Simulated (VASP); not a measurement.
# KNiF3 (Pm-3m) in VASP: further runs

KNiF3 is run at these levels: PBEsol; tasks: single point.

Everything below comes from runs of VASP 6.6.1. Logs are shortened: lines on timing, memory, paths and dates and some standing lists are left out, and cuts for length are marked.

## (1) The cell of the first run

Symmetry: Pm-3m, No. 221, cubic system. Conventional cell: a = 4.130 Å, b = 4.130 Å, c = 4.130 Å, α = 90.00°, β = 90.00°, γ = 90.00°. Within 3.8 Å of K (site symmetry m-3m) lie 12 F at 2.92 Å and 8 Ni at 3.58 Å. Within 2.7 Å of Ni (site symmetry m-3m) lie 6 F at 2.06 Å. Within 2.7 Å of F (site symmetry 4/mmm) lie 2 Ni at 2.06 Å.

## (2) Single point, PBEsol, collinear spin, ferromagnetic start (volume scaled by 1.10)

File INCAR:

```
SYSTEM = KNiF3
PREC = Accurate ; ENCUT = 520
EDIFF = 1E-6 ; ISMEAR = 0
SIGMA = 0.02 ; LREAL = .False.
LASPH = .True. ; NELM = 150
ALGO = Normal ; ISIF = 2
LWAVE = .False. ; LCHARG = .True.
ISPIN = 2 ; MAGMOM = 0 1.84 0 0 0
LORBIT = 11 ; LMAXMIX = 4
GGA = PS ; LELF = .True.
LVHAR = .True. ; NBANDS = 32
```

File KPOINTS:

```
Automatic mesh
0
Gamma
  10 10 10
  0 0 0
```

File POSCAR:

```
KNiF3
1.0
    4.1298373019      0.0000000000      0.0000000000
    0.0000000000      4.1298373019      0.0000000000
    0.0000000000      0.0000000000      4.1298373019
K Ni F
1 1 3
Direct
    0.0000000000      0.0000000000      0.0000000000
    0.5000000000      0.5000000000      0.5000000000
    0.5000000000      0.5000000000      0.0000000000
    0.0000000000      0.5000000000      0.5000000000
    0.5000000000      0.0000000000      0.5000000000
```

Potentials or basis: VASP PAW PBE potentials, release 64 (K_sv, Ni, F).

Started as:

```
cat potpaw_PBE.64/K_sv/POTCAR potpaw_PBE.64/Ni/POTCAR potpaw_PBE.64/F/POTCAR > POTCAR
mpirun -np 1 vasp_std > vasp.out
```

OUTCAR:

```text
SYSTEM = KNiF3
   PREC = Accurate
   ENCUT = 520
   EDIFF = 1E-6
   ISMEAR = 0
   LREAL = .False.
   LASPH = .True.
   NELM = 150
   ISIF = 2
   ISPIN = 2
   LORBIT = 11
   GGA = PS

 ion  position               nearest neighbor table
   1  0.000  0.000  0.000-
   2  0.500  0.500  0.500-   3 2.06   4 2.06   5 2.06   3 2.06   5 2.06   4 2.06
   3  0.500  0.500  0.000-   2 2.06   2 2.06
   4  0.000  0.500  0.500-   2 2.06   2 2.06
   5  0.500  0.000  0.500-   2 2.06   2 2.06

  LATTYP: Found a simple cubic cell.
 ALAT       =     4.1298373019

  Lattice vectors:

 A1 = (   4.1298373019,   0.0000000000,   0.0000000000)
 A2 = (   0.0000000000,   4.1298373019,   0.0000000000)
 A3 = (   0.0000000000,   0.0000000000,   4.1298373019)

Analysis of symmetry for initial positions (statically):
=====================================================================
 Subroutine PRICEL returns:
 Original cell was already a primitive cell.

 Routine SETGRP: Setting up the symmetry group for a
 simple cubic supercell.

 Subroutine GETGRP returns: Found 48 space group operations
 (whereof 48 operations were pure point group operations)
 out of a pool of 48 trial point group operations.

The static configuration has the point symmetry O_h .

Analysis of symmetry for dynamics (positions and initial velocities):
=====================================================================
 Subroutine PRICEL returns:
 Original cell was already a primitive cell.

 Routine SETGRP: Setting up the symmetry group for a
 simple cubic supercell.

 Subroutine GETGRP returns: Found 48 space group operations
 (whereof 48 operations were pure point group operations)
 out of a pool of 48 trial point group operations.

The dynamic configuration has the point symmetry O_h .

Analysis of structural, dynamic, and magnetic symmetry:
=====================================================================
 Subroutine PRICEL returns:
 Original cell was already a primitive cell.

 Routine SETGRP: Setting up the symmetry group for a
 simple cubic supercell.

 Subroutine GETGRP returns: Found 48 space group operations
 (whereof 48 operations were pure point group operations)
 out of a pool of 48 trial point group operations.

The overall configuration has the point symmetry O_h .

 Subroutine INISYM returns: Found 48 space group operations
 (whereof 48 operations are pure point group operations),
 and found     1 'primitive' translations

----------------------------------------------------------------------------------------

                                     Primitive cell

  volume of cell :      70.4367

  direct lattice vectors                    reciprocal lattice vectors
     4.129837302  0.000000000  0.000000000     0.242140290  0.000000000  0.000000000
     0.000000000  4.129837302  0.000000000     0.000000000  0.242140290  0.000000000
     0.000000000  0.000000000  4.129837302     0.000000000  0.000000000  0.242140290

  length of vectors
     4.129837302  4.129837302  4.129837302     0.242140290  0.242140290  0.242140290

  position of ions in fractional coordinates (direct lattice)
     0.000000000  0.000000000  0.000000000
     0.500000000  0.500000000  0.500000000
     0.500000000  0.500000000  0.000000000
     0.000000000  0.500000000  0.500000000
     0.500000000  0.000000000  0.500000000

  ion indices of the primitive-cell ions
   primitive index   ion index
                 1           1
                 2           2
                 3           3
                 4           4
                 5           5

----------------------------------------------------------------------------------------

 KPOINTS: Automatic mesh

Automatic generation of k-mesh.
 Grid dimensions read from file:
 generate k-points for:   10   10   10

 Generating k-lattice:

  Cartesian coordinates                     Fractional coordinates (reciprocal lattice)
     0.024214029  0.000000000  0.000000000     0.100000000  0.000000000  0.000000000
     0.000000000  0.024214029  0.000000000     0.000000000  0.100000000  0.000000000
     0.000000000  0.000000000  0.024214029     0.000000000  0.000000000  0.100000000

  Length of vectors
     0.024214029  0.024214029  0.024214029

  Shift w.r.t. Gamma in fractional coordinates (k-lattice)
     0.000000000  0.000000000  0.000000000

 Subroutine IBZKPT returns following result:
 ===========================================

 Found     56 irreducible k-points:

 Following reciprocal coordinates:
            Coordinates               Weight
  0.000000  0.000000  0.000000      1.000000
  0.100000  0.000000  0.000000      6.000000
  0.200000  0.000000  0.000000      6.000000
  0.300000  0.000000  0.000000      6.000000
  0.400000  0.000000  0.000000      6.000000
  0.500000  0.000000  0.000000      3.000000
[... 16 lines left out ...]
  0.200000  0.100000  0.100000     24.000000
  0.300000  0.100000  0.100000     24.000000
 [... further k-points ...]
   k-points           NKPTS =     56   k-points in BZ     NKDIM =     56   number of bands    NBANDS=     32
   number of dos      NEDOS =    301   number of ions     NIONS =      5
   total plane-waves  NPLWV =  32768
   dimension x,y,z NGX =    32 NGY =   32 NGZ =   32
   dimension x,y,z NGXF=    64 NGYF=   64 NGZF=   64
   ions per type =               1   1   3
   NGX,Y,Z   is equivalent  to a cutoff of  12.88, 12.88, 12.88 a.u.
   NGXF,Y,Z  is equivalent  to a cutoff of  25.76, 25.76, 25.76 a.u.
 SYSTEM =  KNiF3
   PREC   = accura    normal or accurate (medium, high low for compatibility)
   ISTART =      0    job   : 0-new  1-cont  2-samecut
   ICHARG =      2    charge: 1-file 2-atom 10-const
   ISPIN  =      2    spin polarized calculation?
   LNONCOLLINEAR =      F non collinear calculations
   LSORBIT =      F    spin-orbit coupling
   LASPH  =      T    aspherical Exc in radial PAW
   ENCUT  =  520.0 eV  38.22 Ry    6.18 a.u.   7.68  7.68  7.68*2*pi/ulx,y,z
   NELM   =    150;   NELMIN=  2; NELMDL= -5     # of ELM steps
   EDIFF  = 0.1E-05   stopping-criterion for ELM
   LREAL  =      F    real-space projection
   EDIFFG = 0.1E-04   stopping-criterion for IOM
   NSW    =      0    number of steps for IOM
   IBRION =     -1    ionic relax: 0-MD 1-quasi-New 2-CG
   NFREE  =      0    steps in history (QN), initial steepest desc. (CG)
   ISIF   =      2    stress and relaxation
   ISYM   =      2    0-nonsym 1-usesym 2-fastsym
   POTIM  = 0.5000    time-step for ionic-motion
   TEBEG  =    0.0;   TEEND  =   0.0 temperature during run
   PSTRESS=    0.0 pullay stress
   NELECT =      40.0000    total number of electrons
   NUPDOWN=      -1.0000    fix difference up-down
   EMIN   =  10.00;   EMAX   =-10.00  energy-range for DOS
   EFERMI =   0.00;   METHOD = LEGACY
   ISMEAR =     0;   SIGMA  =   0.02  broadening in eV -4-tet -1-fermi 0-gaus
   EFERMI_NEDOS =   21; number of points for ismear=-14 and -15
   IALGO  =     38    algorithm
   IMIX   =      4    mixing-type and parameters
     AMIX     =   0.40;   BMIX     =  1.00
     AMIX_MAG =   1.60;   BMIX_MAG =  1.00
  volume/ion in A,a.u.               =      14.09        95.07
  Fermi-wavevector in a.u.,A,eV,Ry     =   1.355695  2.561891 25.006257  1.837908
  Thomas-Fermi vector in A             =   2.482761
   LORBIT       =     11    0 simple, 1 ext, 2 COOP (PROOUT), +10 PAW based schemes
   GGA     = PS    functional components
   LHFCALC =     F    Hartree Fock is set to
   AEXX    =    0.0000 exact exchange contribution
   IVDW    =     0    specifies the selected vdW correction
   LEPSILON=     F    determine dielectric tensor
   LRPA    =     F    only Hartree local field effects (RPA)
 spin polarized calculation
 Gauss-broadening in eV      SIGMA  =   0.02
  energy-cutoff  :      520.00
  volume of cell :       70.44
 maximum number of plane-waves:      1924
 NGX is ok and might be reduce to    32
   NGX = 15   NGY = 15   NGZ = 15

 number of electron      40.0000036 magnetization       1.9999986

 Free energy of the ion-electron system (eV)
  ---------------------------------------------------
  ext. energy  EPLUGINS =         0.00000000
  ---------------------------------------------------
  free energy    TOTEN  =       -23.67344438 eV

  energy without entropy =      -23.67344438  energy(sigma->0) =      -23.67344438

 E-fermi :   0.6456     XC(G=0):  -9.8206

 val. band max:        0.5412770159   @ k =   0.5000   0.5000   0.5000
 cond. band min:       1.0578751003   @ k =   0.0000   0.0000   0.0000
 fundamental gap:      0.5165980844
 Fermi energy:         0.6455803459

 spin component 1

 k-point     1 :       0.0000    0.0000    0.0000
  band No.  band energies     occupation
      1     -27.1963      1.00000
      2     -21.6439      1.00000
      3     -21.1250      1.00000
      4     -21.1250      1.00000
      5     -10.7421      1.00000
      6     -10.7421      1.00000
[... 24 lines left out ...]
     31      13.5330      0.00000
     32      19.0914      0.00000

 k-point     2 :       0.1000    0.0000    0.0000
  band No.  band energies     occupation
      1     -27.1947      1.00000
      2     -21.6345      1.00000
      3     -21.1332      1.00000
      4     -21.1243      1.00000
      5     -10.7430      1.00000
      6     -10.7386      1.00000
[... 24 lines left out ...]
     31      13.6188      0.00000
     32      18.6200      0.00000
[... 733 lines left out ...]
     31      14.4378      0.00000
     32      16.3327      0.00000

 k-point    24 :       0.3000    0.1000    0.1000
  band No.  band energies     occupation
      1     -27.1829      1.00000
      2     -21.5408      1.00000
      3     -21.1912      1.00000
      4     -21.1330      1.00000
      5     -10.7592      1.00000
      6     -10.7310      1.00000
[... 24 lines left out ...]
     31      14.6400      0.00000
     32      15.5299      0.00000

 [... further k-points ...]

 spin component 2

 k-point     1 :       0.0000    0.0000    0.0000
  band No.  band energies     occupation
      1     -27.1965      1.00000
      2     -21.4842      1.00000
      3     -20.9549      1.00000
      4     -20.9548      1.00000
      5     -10.7422      1.00000
      6     -10.7422      1.00000
[... 24 lines left out ...]
     31      13.6758      0.00000
     32      19.2134      0.00000

 k-point     2 :       0.1000    0.0000    0.0000
  band No.  band energies     occupation
      1     -27.1950      1.00000
      2     -21.4747      1.00000
      3     -20.9637      1.00000
      4     -20.9542      1.00000
      5     -10.7430      1.00000
      6     -10.7388      1.00000
[... 24 lines left out ...]
     31      13.7583      0.00000
     32      18.7557      0.00000
[... 733 lines left out ...]
     31      14.5734      0.00000
     32      16.4828      0.00000

 k-point    24 :       0.3000    0.1000    0.1000
  band No.  band energies     occupation
      1     -27.1833      1.00000
      2     -21.3802      1.00000
      3     -21.0261      1.00000
      4     -20.9636      1.00000
      5     -10.7589      1.00000
      6     -10.7313      1.00000
[... 24 lines left out ...]
     31      14.7458      0.00000
     32      15.6988      0.00000

 [... further k-points ...]
[... 5 lines left out ...]
  --------------------------------------------------------------------------------------
  -------------------------------------------------------------------------------------
  Total       -2.9024825     -2.9024825     -2.9024825     -0.0000000     -0.0000000      0.0000000
  in kB      -66.0208883    -66.0208883    -66.0208883     -0.0000000     -0.0000000      0.0000000
  external PRESSURE =     -66.0208883 kB  Pullay stress =       0.0000000 kB

 VOLUME and BASIS-vectors are now :
 -----------------------------------------------------------------------------
  energy-cutoff  :      520.00
  volume of cell :       70.44
      direct lattice vectors                 reciprocal lattice vectors
     4.129837302  0.000000000  0.000000000     0.242140290  0.000000000  0.000000000
     0.000000000  4.129837302  0.000000000     0.000000000  0.242140290  0.000000000
     0.000000000  0.000000000  4.129837302     0.000000000  0.000000000  0.242140290

 POSITION                                       TOTAL-FORCE (eV/Angst)
 -----------------------------------------------------------------------------------
      0.00000      0.00000      0.00000         0.000000      0.000000      0.000000
      2.06492      2.06492      2.06492         0.000000      0.000000      0.000000
      2.06492      2.06492      0.00000         0.000000      0.000000      0.000000
      0.00000      2.06492      2.06492         0.000000      0.000000      0.000000
      2.06492      0.00000      2.06492         0.000000      0.000000      0.000000
 -----------------------------------------------------------------------------------
    total drift:                                0.000000     -0.000000     -0.000000

  FREE ENERGIE OF THE ION-ELECTRON SYSTEM (eV)
  ---------------------------------------------------
  free  energy   TOTEN  =       -23.6734443781 eV

  energy  without entropy=      -23.6734443781  energy(sigma->0) =      -23.67344438

 total charge

# of ion       s       p       d       tot
------------------------------------------
    1        1.951   5.570   0.020   7.542
    2        0.268   0.323   8.100   8.691
    3        1.728   4.329   0.000   6.058
    4        1.728   4.329   0.000   6.058
    5        1.728   4.329   0.000   6.058
--------------------------------------------------
tot          7.405  18.881   8.119  34.406

 magnetization (x)

# of ion       s       p       d       tot
------------------------------------------
    1       -0.000  -0.000  -0.000  -0.001
    2        0.013   0.012   1.707   1.732
    3        0.006   0.075   0.000   0.081
    4        0.006   0.075   0.000   0.081
    5        0.006   0.075   0.000   0.081
--------------------------------------------------
tot          0.030   0.238   1.707   1.974
```

It used 930 s of CPU time on 1 thread of AMD EPYC 7R13 Processor (Zen 3) (shared host).

Results:

| Item | Value |
| --- | --- |
| Free energy | -23.6734 eV |
| Pressure | -6.6 GPa |
| Band gap on the k mesh | 0.52 eV, indirect (least direct gap 0.75 eV) |
| Net moment | 2.00 μB per cell |
| Site moments | K -0.00; Ni +1.73; F +0.08 μB |
| Valence electrons inside the program's atomic spheres | K 7.54; Ni 8.69; F 6.06 |

Caveat: the PAW data sets were made with another functional, which shifts forces and pressure a little; a cell with one magnetic atom can't hold antiferromagnetic order, which such compounds often take.

[end of part 1 of 2]
